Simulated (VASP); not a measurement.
Wanted: the native input for a VASP 6.6.1 run.

```
Task                   : work function
Functional             : PBE
Potentials or basis    : VASP PAW PBE potentials, release 64 (Bi_d, Ga_d)
Cutoff                 : 520 eV
k mesh                 : 7 × 7 × 1
Occupations            : fermi-dirac, width 0.05 eV
Spin                   : no spin polarisation
Dipole correction      : yes
Further INCAR settings : ALGO = Normal; EDIFF = 1e-07; EFIELD = 0.3
```

The structure of GaBi lies in POSCAR:

```
GaBi
1.0
    4.5009669468      0.0000000000      0.0000000000
   -2.2504834734      3.8979517175      0.0000000000
    0.0000000000      0.0000000000     23.2688042766
Bi Ga
3 3
Direct
    0.3333333333      0.6666666667      0.3223199573
    0.6666666667      0.3333333333      0.4802577730
    0.0000000000      0.0000000000      0.6381955888
    0.6666666667      0.3333333333      0.3618044112
    0.0000000000      0.0000000000      0.5197422270
    0.3333333333      0.6666666667      0.6776800427
```

One way to write it, as run:

INCAR

```
SYSTEM = GaBi
PREC     = Accurate       ! precision mode
ENCUT    = 520            ! plane-wave cutoff, eV
EDIFF    = 1E-7           ! SCF threshold, eV
ISMEAR   = -1             ! smearing method
SIGMA    = 0.05           ! smearing width, eV
LREAL    = .False.        ! projectors in reciprocal space
LASPH    = .True.         ! aspherical terms in the spheres
NELM     = 100            ! most SCF steps
ALGO     = Normal         ! electronic algorithm
ISIF     = 2              ! what is computed and relaxed
LWAVE    = .False.        ! write WAVECAR
LCHARG   = .False.        ! write CHGCAR
LDIPOL   = .True.       
IDIPOL   = 3            
DIPOL    = 0.5 0.5 0.500
GGA      = PE             ! functional
EFIELD   = 0.3          
LVHAR    = .True.       
LVACPOTAV= .True.
```

KPOINTS

```
regular mesh
0
Gamma
  7 7 1
  0 0 0
```

Potentials or basis: VASP PAW PBE potentials, release 64 (Bi_d, Ga_d).

Run with:

```sh
$ cat potpaw_PBE.64/Bi_d/POTCAR potpaw_PBE.64/Ga_d/POTCAR > POTCAR
$ mpirun -np 1 vasp_std > vasp.out
```

Results of the run:

```yaml
Largest_force: 0.620 eV/Å
Band_gap_on_the_k_mesh: none (metal or under the smearing width)
```

Caveat: spin-orbit coupling is left out, which moves the levels of the heavy elements.

Wall time 6.2 min on 1 thread of Intel(R) Xeon(R) Platinum 8375C CPU @ 2.90GHz (Ice Lake), with other jobs on the host, peak memory 0.57 GiB.
